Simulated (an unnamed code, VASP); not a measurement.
# Cross-check of Al34Ga20O81 (amorphous 37Ga2O3-63Al2O3 (mol %)) between VASP and the unnamed code

Aim: how closely do two programs agree when they are given the same cell, functional and k mesh? The cell is taken from a series of runs on this material, whose earlier steps may have relaxed, scaled, displaced or heated it; both programs get it as it stands.

Program: the unnamed code. Level of theory: plane waves, with VASP 6.6.1 beside it; PBE. Results are calculated unless marked as measured.

## 1. Set-up

The cell holds 135 atoms: 20 Ga, 34 Al and 81 O. Cell: a = 11.052 Å, b = 11.052 Å, c = 11.052 Å, α = 90.0°, β = 90.0°, γ = 90.0°. As first built, before any earlier steps moved the atoms or strained the cell (in the runner's words): 135 atoms (20 Fe, 34 Al, 81 O) placed at random at 3.55 g/cm^3, melted at 5000 K for 10 ps at fixed volume with the Morse and Coulomb pair potential with partial charges (Pedone, Malavasi, Menziani, Cormack and Segre, J. Phys. Chem. B 110, 11780 (2006)). Quenched from 5000 K to 300 K at 50 K/ps and fixed volume, held 10 ps at zero pressure, then minimised at fixed cell. Then Fe was replaced by Ga and the cell scaled by 1.006 (the potential has no terms for the new elements, so the cell is a start for a DFT relaxation).

## 2. VASP: single point, PBE

A single point takes one fixed geometry, so differences don't come from the geometry; what else differs is listed under the comparison.

Lines of VASP's logs that name or quote its potential files are left out.

Contents of INCAR:

```
SYSTEM = Al34Ga20O81
PREC = Accurate
ENCUT = 600
EDIFF = 1E-06
NELM = 120
ISMEAR = 0
SIGMA = 0.05
LREAL = Auto
ALGO = Normal
GGA = PE
NBANDS = 518
LORBIT = 11
LWAVE = .FALSE.
LCHARG = .FALSE.
ISIF = 2
LASPH = .TRUE.
GGA_COMPAT = .FALSE.
EFERMI = MIDGAP
```

Contents of POSCAR:

```
Al34Ga20O81
1.0
   11.0522700000      0.0000000000      0.0000000000
    0.0000000000     11.0522700000      0.0000000000
    0.0000000000      0.0000000000     11.0522700000
Ga Al O
20 34 81
Direct
    0.6843200000      0.8309100000      0.4726400000
    0.2450200000      0.6237100000      0.3620100000
    0.3190300000      0.2172400000      0.3821500000
    0.5714900000      0.5981100000      0.8208600000
    0.0952900000      0.4126400000      0.6954700000
    0.8417600000      0.4288400000      0.8366100000
    0.2267600000      0.7693100000      0.1267000000
    0.5328700000      0.8948200000      0.7684600000
    0.7460600000      0.5240600000      0.3193100000
    0.4530200000      0.5759300000      0.0877500000
    0.1537100000      0.4619800000      0.1594400000
    0.3808900000      0.7781100000      0.5158200000
    0.3791800000      0.5180200000      0.6276500000
    0.8660600000      0.1398900000      0.9942800000
    0.4721400000      0.8511600000      0.0534900000
    0.9597800000      0.6462000000      0.2034800000
    0.8662200000      0.7147600000      0.7366300000
    0.7179100000      0.9400800000      0.9489600000
    0.3134600000      0.4300400000      0.8853600000
    0.3274900000      0.2075800000      0.1284800000
    0.9497500000      0.8247500000      0.0047900000
    0.1442000000      0.8857000000      0.4734700000
    0.8524500000      0.3826400000      0.1282200000
    0.0762700000      0.5888900000      0.9177400000
    0.3274600000      0.7283100000      0.8509100000
    0.4293000000      0.2888000000      0.5956100000
    0.2012500000      0.9827900000      0.9943100000
    0.7467900000      0.0224100000      0.6599800000
    0.0271600000      0.9426500000      0.2271800000
    0.6608400000      0.5966300000      0.5481900000
[... 99 atom lines left out ...]
    0.9564400000      0.6592700000      0.0025700000
    0.2892100000      0.8961100000      0.8709900000
    0.8034600000      0.3653200000      0.2810700000
    0.1961200000      0.2677200000      0.4896800000
    0.8988000000      0.6129300000      0.3640300000
    0.5882600000      0.2924500000      0.6067700000
```

Contents of KPOINTS:

```
Automatic mesh
0
Gamma
1 1 1
0 0 0
```

Potentials, in the order of the species: Ga_d, Al and O (PBE family, release 64).

On the command line:

```
export OMP_NUM_THREADS=3
mpirun -np 1 vasp_gam
```

Numbers of over 12 decimals in the logs are rounded to 6 here.

What it wrote:

```text
[banner, memory and clock lines left out]
running    1 mpi-ranks, on    1 nodes
[...]
Offloading initialized ...    1 GPUs detected
[...]
LDA part: xc-table for (Slater+PW92), standard interpolation
 POSCAR, INCAR and KPOINTS ok, starting setup
[...]
entering main loop
       N       E                     dE             d eps       ncg     rms          rms(c)
DAV:   1     0.242142908817E+05    0.24214E+05   -0.34155E+05  1036   0.290E+03
DAV:   2     0.543758452177E+04   -0.18777E+05   -0.17710E+05  1044   0.911E+02
DAV:   3    -0.279273870675E+03   -0.57169E+04   -0.53187E+04  1436   0.368E+02
DAV:   4    -0.100867056871E+04   -0.72940E+03   -0.71741E+03  1448   0.139E+02
[...]
DAV:  17    -0.911237138999E+03   -0.12558E-04   -0.14497E-04  1208   0.371E-02    0.690E-03
DAV:  18    -0.911237138320E+03    0.67813E-06   -0.11388E-05  1072   0.233E-02    0.425E-03
DAV:  19    -0.911237137823E+03    0.49727E-06   -0.36999E-06   872   0.170E-02
   1 F= -.91123714E+03 E0= -.91123714E+03  d E =0.000000E+00
```

Parts of OUTCAR (step 2):

```text
  Total       54.0125365     91.6068607     55.0323587     -3.8209957     -0.9045021     -8.1588352
  in kB       64.0989178    108.7136620     65.3091832     -4.5345341     -1.0734101     -9.6824282
  external PRESSURE =      79.3739210 kB  Pullay stress =       0.0000000 kB

 POSITION                                       TOTAL-FORCE (eV/Angst)
 -----------------------------------------------------------------------------------
      7.56329      9.18344      5.22374         0.048611      0.106156     -0.039839
      2.70803      6.89341      4.00103        -0.038548     -0.034618      0.076581
      3.52601      2.40100      4.22362         0.015588     -0.028802      0.050106
[...]
9.14211      5.14118     11.01602        -0.018906      0.046172     -0.033488
      8.33850      8.64210      0.11329        -0.031693     -0.013303     -0.038281
      5.92203      9.40725      6.10306         0.034266     -0.056087      0.042258
      4.25623      6.30996      9.07524         0.020607      0.005662      0.037138
     10.21495      0.47768      3.43140         0.010537     -0.004950      0.004588
      6.64440      6.19226     10.95302        -0.096912      0.018611      0.004299
      7.92470      9.61293      3.45328        -0.041919     -0.054073     -0.003149
      6.07820      6.38059      7.23614        -0.003083      0.036881      0.049145
      8.85983     10.33741      5.93894        -0.046245     -0.048235      0.023482
     11.01989      7.42038      7.02394        -0.061607      0.004714      0.044369
[...]
-----------------------------------------------------------------------------------
    total drift:                                0.008689     -0.043166      0.006492

  FREE ENERGIE OF THE ION-ELECTRON SYSTEM (eV)
  ---------------------------------------------------
  free  energy   TOTEN  =      -911.2371378232 eV

  energy  without entropy=     -911.2371378232  energy(sigma->0) =     -911.23713782

[... 3 further parts left out ...]
[key lines of the parts left out:]
E-fermi :   6.2319
```

The run ends at a pressure of 7.94 GPa, with forces up to 0.16 eV/Å.

## 3. The unnamed code: single point, PBE

The unnamed code runs on its PAW soft_1 files.

The same cell, functional, mesh and smearing now go to the unnamed code, which takes its cutoff from its data sets.

Contents of input.yaml:

```yaml
crystal:
  lattice:
    - [11.05227, 0.0, 0.0]
    - [0.0, 11.05227, 0.0]
    - [0.0, 0.0, 11.05227]
  atoms:
    - { symbol: Ga, position: [0.68432, 0.83091, 0.47264] }
    - { symbol: Ga, position: [0.24502, 0.62371, 0.36201] }
    - { symbol: Ga, position: [0.31903, 0.21724, 0.38215] }
    - { symbol: Ga, position: [0.57149, 0.59811, 0.82086] }
    - { symbol: Ga, position: [0.09529, 0.41264, 0.69547] }
    - { symbol: Ga, position: [0.84176, 0.42884, 0.83661] }
    - { symbol: Ga, position: [0.22676, 0.76931, 0.1267] }
    - { symbol: Ga, position: [0.53287, 0.89482, 0.76846] }
    - { symbol: Ga, position: [0.74606, 0.52406, 0.31931] }
    - { symbol: Ga, position: [0.45302, 0.57593, 0.08775] }
    - { symbol: Ga, position: [0.15371, 0.46198, 0.15944] }
    - { symbol: Ga, position: [0.38089, 0.77811, 0.51582] }
    - { symbol: Ga, position: [0.37918, 0.51802, 0.62765] }
    - { symbol: Ga, position: [0.86606, 0.13989, 0.99428] }
    - { symbol: Ga, position: [0.47214, 0.85116, 0.05349] }
    - { symbol: Ga, position: [0.95978, 0.6462, 0.20348] }
    - { symbol: Ga, position: [0.86622, 0.71476, 0.73663] }
    - { symbol: Ga, position: [0.71791, 0.94008, 0.94896] }
    - { symbol: Ga, position: [0.31346, 0.43004, 0.88536] }
    - { symbol: Ga, position: [0.32749, 0.20758, 0.12848] }
    - { symbol: Al, position: [0.94975, 0.82475, 0.00479] }
    - { symbol: Al, position: [0.1442, 0.8857, 0.47347] }
    - { symbol: Al, position: [0.85245, 0.38264, 0.12822] }
    - { symbol: Al, position: [0.07627, 0.58889, 0.91774] }
    - { symbol: Al, position: [0.32746, 0.72831, 0.85091] }
    - { symbol: Al, position: [0.4293, 0.2888, 0.59561] }
    - { symbol: Al, position: [0.20125, 0.98279, 0.99431] }
    - { symbol: Al, position: [0.74679, 0.02241, 0.65998] }
    - { symbol: Al, position: [0.02716, 0.94265, 0.22718] }
    - { symbol: Al, position: [0.66084, 0.59663, 0.54819] }
[... 99 atom lines left out ...]
    - { symbol: O, position: [0.95644, 0.65927, 0.00257] }
    - { symbol: O, position: [0.28921, 0.89611, 0.87099] }
    - { symbol: O, position: [0.80346, 0.36532, 0.28107] }
    - { symbol: O, position: [0.19612, 0.26772, 0.48968] }
    - { symbol: O, position: [0.8988, 0.61293, 0.36403] }
    - { symbol: O, position: [0.58826, 0.29245, 0.60677] }
kpoints:
  mp_grid: { grid: [1, 1, 1] }
hamiltonian:
  xc: pbe
  pseudopotentials: { kind: paw, paw: { folder: soft_1 } }
scf:
  occupations: { method: gaussian, width: 0.05 }
output:
  forces: true
  stress: true
  populations: true
  dos:
    method: { smearing: { sigma: 0.08 } }
    de: 0.1
    projected: { site_lists: { Al: [Al], Ga: [Ga], O: [O] } }
  eigenvalues: true
```

On the command line:

```
dft run input.yaml --threads 4 --pin off --max-ram 8192MiB --backend cpu --events-out ev --progress --plain --runs-dir out
```

What it wrote:

```text
Engine: dft, aarch64-unknown-linux-gnu
Pseudopotentials: kind: paw
Pseudopotential: Ga, paw, valence charge 13, recommended cutoff 420 eV (normal), soft_1/Ga.paw
Pseudopotential: Al, paw, valence charge 3, recommended cutoff 420 eV (normal), soft_1/Al.paw
Pseudopotential: O, paw, valence charge 6, recommended cutoff 420 eV (normal), soft_1/O.paw
Functional definition: PBE
  parameter kappa = 0.804
  parameter beta = 0.066725
  exchange = pbe_x(kappa = kappa, mu = beta*pi^2/3)
  correlation = pbe_c(beta = beta)
Crystal: 135 atoms, lattice volume = 1350.064 Å³
Basis set: ecut = 420 eV, 26529 PW (Γ), exchange–correlation on 150×150×150 points (8 copies of the dense FFT grid, shifted against one another)
Bands: 559, of which v1, the nominal top of the filled ones, is band 424 counted from 1 (423 counted from 0)
Symmetry: 1 space group operations
Space group: P1 (ITA 1), of the structure as read, at distance tolerance 1.1e-4 Å
k-points: 1
Non-local potential: Ga, projectors of the file, l = 0: 2, l = 1: 2, l = 2: 3, l = 3: 1
Non-local potential: Al, projectors of the file, l = 0: 2, l = 1: 2, l = 2: 1
Non-local potential: O, projectors of the file, l = 0: 2, l = 1: 2, l = 2: 1
PAW form: soft (Blöchl's): semilocal exchange-correlation on the pseudo side does not see the compensation charge
PAW one-centre angular grid: Ga, 590 points (default); XC on 64 Gauss nodes
PAW one-centre angular grid: Al, 110 points (default); XC on 64 Gauss nodes
PAW one-centre angular grid: O, 110 points (default); XC on 64 Gauss nodes
Initial density: superposition of atomic densities (chi_scale 0.1, normalization cell, long waves 28 % of neutral atoms (reshape's long-wave potential 1.28 eV rms, cloud 1.88 Å wide))
Initial wavefunctions: pseudopotential atomic-orbital guess
Functional: x = pbe(κ = 0.804, μ = 0.219515), c = pbe(β = 0.066725)
SCF iter   1: F=—  HF=-140076.825757 eV  |F-HF|=—  |Δ(HF+E_count)|=         —  Δρ=1.31e-1  dr2=1.76e2  ethr=3.10e-3  ⟨swp⟩=5.0  Hψ=1987  notcnv=0  defer=84
preconditioner: auto → Resta (q_TF=auto, 2.525 Å⁻¹)  ε∞=3.5  [insulator: Δε(μ)=2.445 eV  Ē_g=18.527 eV  σ=0.050 eV  W_gap=1.00  n_scr=364 (ndim 8)  ℏωp=29.4 eV  f_vac=0.001  D(μ)=0.00/eV (n_scr^D=0)  ε∞_Penn≈3.5]
SCF iter   2: F=—  HF=-140031.773221 eV  |F-HF|=—  |Δ(HF+E_count)|=    4.51e1  Δρ=5.44e-2  dr2=3.56e1  ethr=3.10e-3  ⟨swp⟩=2.0  Hψ=1061  notcnv=0  defer=131
SCF iter   3: F=—  HF=-140020.747147 eV  |F-HF|=—  |Δ(HF+E_count)|=    1.10e1  Δρ=1.64e-2  dr2=3.73e0  ethr=3.10e-3  ⟨swp⟩=3.0  Hψ=777  notcnv=0  defer=131
SCF iter   4: F=—  HF=-140019.823667 eV  |F-HF|=—  |Δ(HF+E_count)|=   9.23e-1  Δρ=6.18e-3  dr2=5.54e-1  ethr=4.39e-4  ⟨swp⟩=3.0  Hψ=992  notcnv=0  defer=130
SCF iter   5: F=—  HF=-140019.850437 eV  |F-HF|=—  |Δ(HF+E_count)|=   2.68e-2  Δρ=2.00e-3  dr2=8.77e-2  ethr=6.54e-5  ⟨swp⟩=3.0  Hψ=780  notcnv=0  defer=130
SCF iter   6: F=—  HF=-140019.852324 eV  |F-HF|=—  |Δ(HF+E_count)|=   1.89e-3  Δρ=4.55e-4  dr2=4.23e-3  ethr=1.03e-5  ⟨swp⟩=3.0  Hψ=778  notcnv=0  defer=130
SCF iter   7: F=—  HF=-140019.853262 eV  |F-HF|=—  |Δ(HF+E_count)|=   9.38e-4  Δρ=2.61e-4  dr2=9.34e-4  ethr=4.99e-7  ⟨swp⟩=2.0  Hψ=828  notcnv=0  defer=130
SCF iter   8: F=—  HF=-140019.853212 eV  |F-HF|=—  |Δ(HF+E_count)|=   4.98e-5  Δρ=1.31e-4  dr2=1.54e-4  ethr=1.10e-7  ⟨swp⟩=2.0  Hψ=844  notcnv=0  defer=130
SCF iter   9: F=—  HF=-140019.853039 eV  |F-HF|=—  |Δ(HF+E_count)|=   1.73e-4  Δρ=2.64e-5  dr2=1.07e-5  ethr=1.82e-8  ⟨swp⟩=2.0  Hψ=842  notcnv=0  defer=130
SCF iter  10: F=—  HF=-140019.850581 eV  |F-HF|=—  |Δ(HF+E_count)|=   2.46e-3  Δρ=1.32e-5  dr2=1.95e-6  ethr=1.26e-9  ⟨swp⟩=2.0  Hψ=983  notcnv=0  defer=130
SCF iter  11: F=—  HF=-140019.850583 eV  |F-HF|=—  |Δ(HF+E_count)|=   1.41e-6  Δρ=3.51e-6  dr2=1.51e-7  ethr=2.30e-10  ⟨swp⟩=2.0  Hψ=847  notcnv=0  defer=130
SCF iter  12: F=-140019.850583 eV  HF=-140019.850583 eV  |F-HF|=5.26e-8  |Δ(HF+E_count)|=   4.76e-8  Δρ=1.78e-6  dr2=3.01e-8  ethr=1.18e-11  ⟨swp⟩=15.0  Hψ=3327  notcnv=0
SCF 1 converged in 12 iterations: F = -140019.850583 eV  dr2 = 3.01e-8
  greatest PAW one-centre occupation: 0.998 electrons in one spin orbital (limit 2), on the Ga atom at site 19 (counted from 0), in its partial waves of l = 2
SCF converged after 12 iterations
Free energy (F): -140019.850583 eV
Harris-Foulkes:  -140019.850583 eV  (|F-HF|=5.26e-8)
Internal energy: -140019.850583 eV  (E = F + TS)
E sigma→0 (E₀):  -140019.850583 eV
Fermi energy:    8.737330 eV
--- Per-component energies (eV) ---
  E_band       = -797.192713
  E_kinetic    = 16985.620119
  E_local      = -65561.422078  (includes V_loc(G=0)·N_el)
  E_nonlocal   = 2846.725032
  E_hartree    = 33343.193643
  E_xc         = -8402.644396
  E_vxc        = -9594.376537  (∫ρ·V_xc dr)
  E_paw        = -69211.280703  (= ΣΔE_a)
  E_vpaw       = -12160.186885  (= ΣTr[D̂ρ^β])
[...]
atom 135  O     -0.03830112     0.01920833     0.04077301
  max |Σ_I F_I| component: 8.90e-5 eV/Å
--- Stress (GPa, compression-positive) ---
        6.435890      -0.475635      -0.954077
       -0.475633      10.857332      -0.104432
       -0.954071      -0.104422       6.522293
  P = ⅓ Tr σ = 7.9385 GPa (79.385 kbar)
--- Band table (eV) ---
  k-point 0: bands = [... 420 lower, 7.1462, 7.1736, 7.2501, 7.2905, 10.1842, 11.7787, 11.8739, 12.0274, ... 131 higher]
--- Löwdin populations: 135 sites ---
  site symbol       q [e]
     0     Ga     11.9242
     1     Ga     11.9258
     2     Ga     11.9143
     3     Ga     11.9380
     4     Ga     11.9087
     5     Ga     11.9101
     6     Ga     11.9360
     7     Ga     11.9418
     8     Ga     11.9291
     9     Ga     11.9292
    10     Ga     11.9124
    11     Ga     11.9725
    12     Ga     11.9308
    13     Ga     11.8928
    14     Ga     11.9156
    15     Ga     11.9366
    16     Ga     11.9017
    17     Ga     11.9132
    18     Ga     11.9298
    19     Ga     11.9193
    20     Al      1.7295
    21     Al      1.7307
    22     Al      1.6655
    23     Al      1.6619
[...]
127      O      6.7587
   128      O      6.8179
   129      O      6.7849
   130      O      6.8113
   131      O      6.7793
   132      O      6.7842
   133      O      6.7440
   134      O      6.8388
  spilling = 0.005281 (of n_electrons = 848.000000)
```

It took 51 s on 4 threads of Arm Neoverse V1, shared host; peak memory 2.2 GiB.

The column dr2 measures how far the density is from self-consistency, as an energy; F and HF (Harris–Foulkes) agree once it is small.

## 4. Comparison

Known differences besides the potentials themselves: the cutoff is 420 eV in the unnamed code and 600 eV in VASP (PREC = Accurate, projectors in real space). Total energies have different zeros and are not compared.

The two programs side by side:

| quantity | unnamed code | VASP | difference |
| --- | --- | --- | --- |
| pressure (GPa) | 7.94 | 7.94 | 0.00 |
| gap on the k mesh (eV) | 2.894 | 2.878 | +0.015 |

Forces on 10 of the 135 atoms, those with the largest forces and the largest differences (eV/Å; atoms numbered as in POSCAR):

| atom | unnamed code x, y, z | VASP x, y, z |
| --- | --- | --- |
| O65 | -0.031, 0.154, 0.005 | -0.008, 0.112, 0.013 |
| O69 | -0.105, -0.125, -0.073 | -0.089, -0.098, -0.050 |
| O83 | 0.015, 0.035, -0.010 | -0.005, -0.019, -0.004 |
| O85 | -0.016, -0.062, -0.029 | -0.049, -0.017, -0.020 |
| O93 | -0.002, -0.144, 0.054 | -0.014, -0.101, 0.047 |
| O100 | 0.063, 0.134, -0.054 | 0.052, 0.108, -0.027 |
| O102 | -0.031, 0.083, 0.035 | -0.033, 0.043, 0.079 |
| O103 | 0.050, -0.149, -0.046 | 0.035, -0.098, -0.027 |
| O117 | 0.101, -0.090, 0.074 | 0.058, -0.076, 0.056 |
| O120 | 0.152, 0.061, -0.049 | 0.141, 0.051, -0.050 |

The forces differ by 17 meV/Å r.m.s., which is 39.1 % of the r.m.s. force of 0.044 eV/Å (both taken over all components). A gap on the mesh is an upper bound, since the band edges may lie between its points.

## 5. Results

```json
{
  "r.m.s. force difference (single point, PBE)": "17 meV/Å"
}
```

What this shows: The r.m.s. force difference is 17 meV/Å (single point, PBE), beyond the 12 meV/Å picked in this series as the mark of a large difference. What causes the difference of the single point, PBE pair stays open here. How closely two codes agree says nothing of how well the functional describes the real material.

[Lines on the potential files, build, host, timing and source positions are cut from VASP's logs without a mark.]

[Logs are printed without paths, hosts, clocks, repeated set-up lines and the standing remarks that a program may print on its own settings, such as how far it seeks lower states.]

[Hosts, paths, dates, database ids (printed as entryN), source tags and the programs' standing remarks are cut or masked in the printed files.]

[VASP runs that did not converge can be left out without a line of their own.]
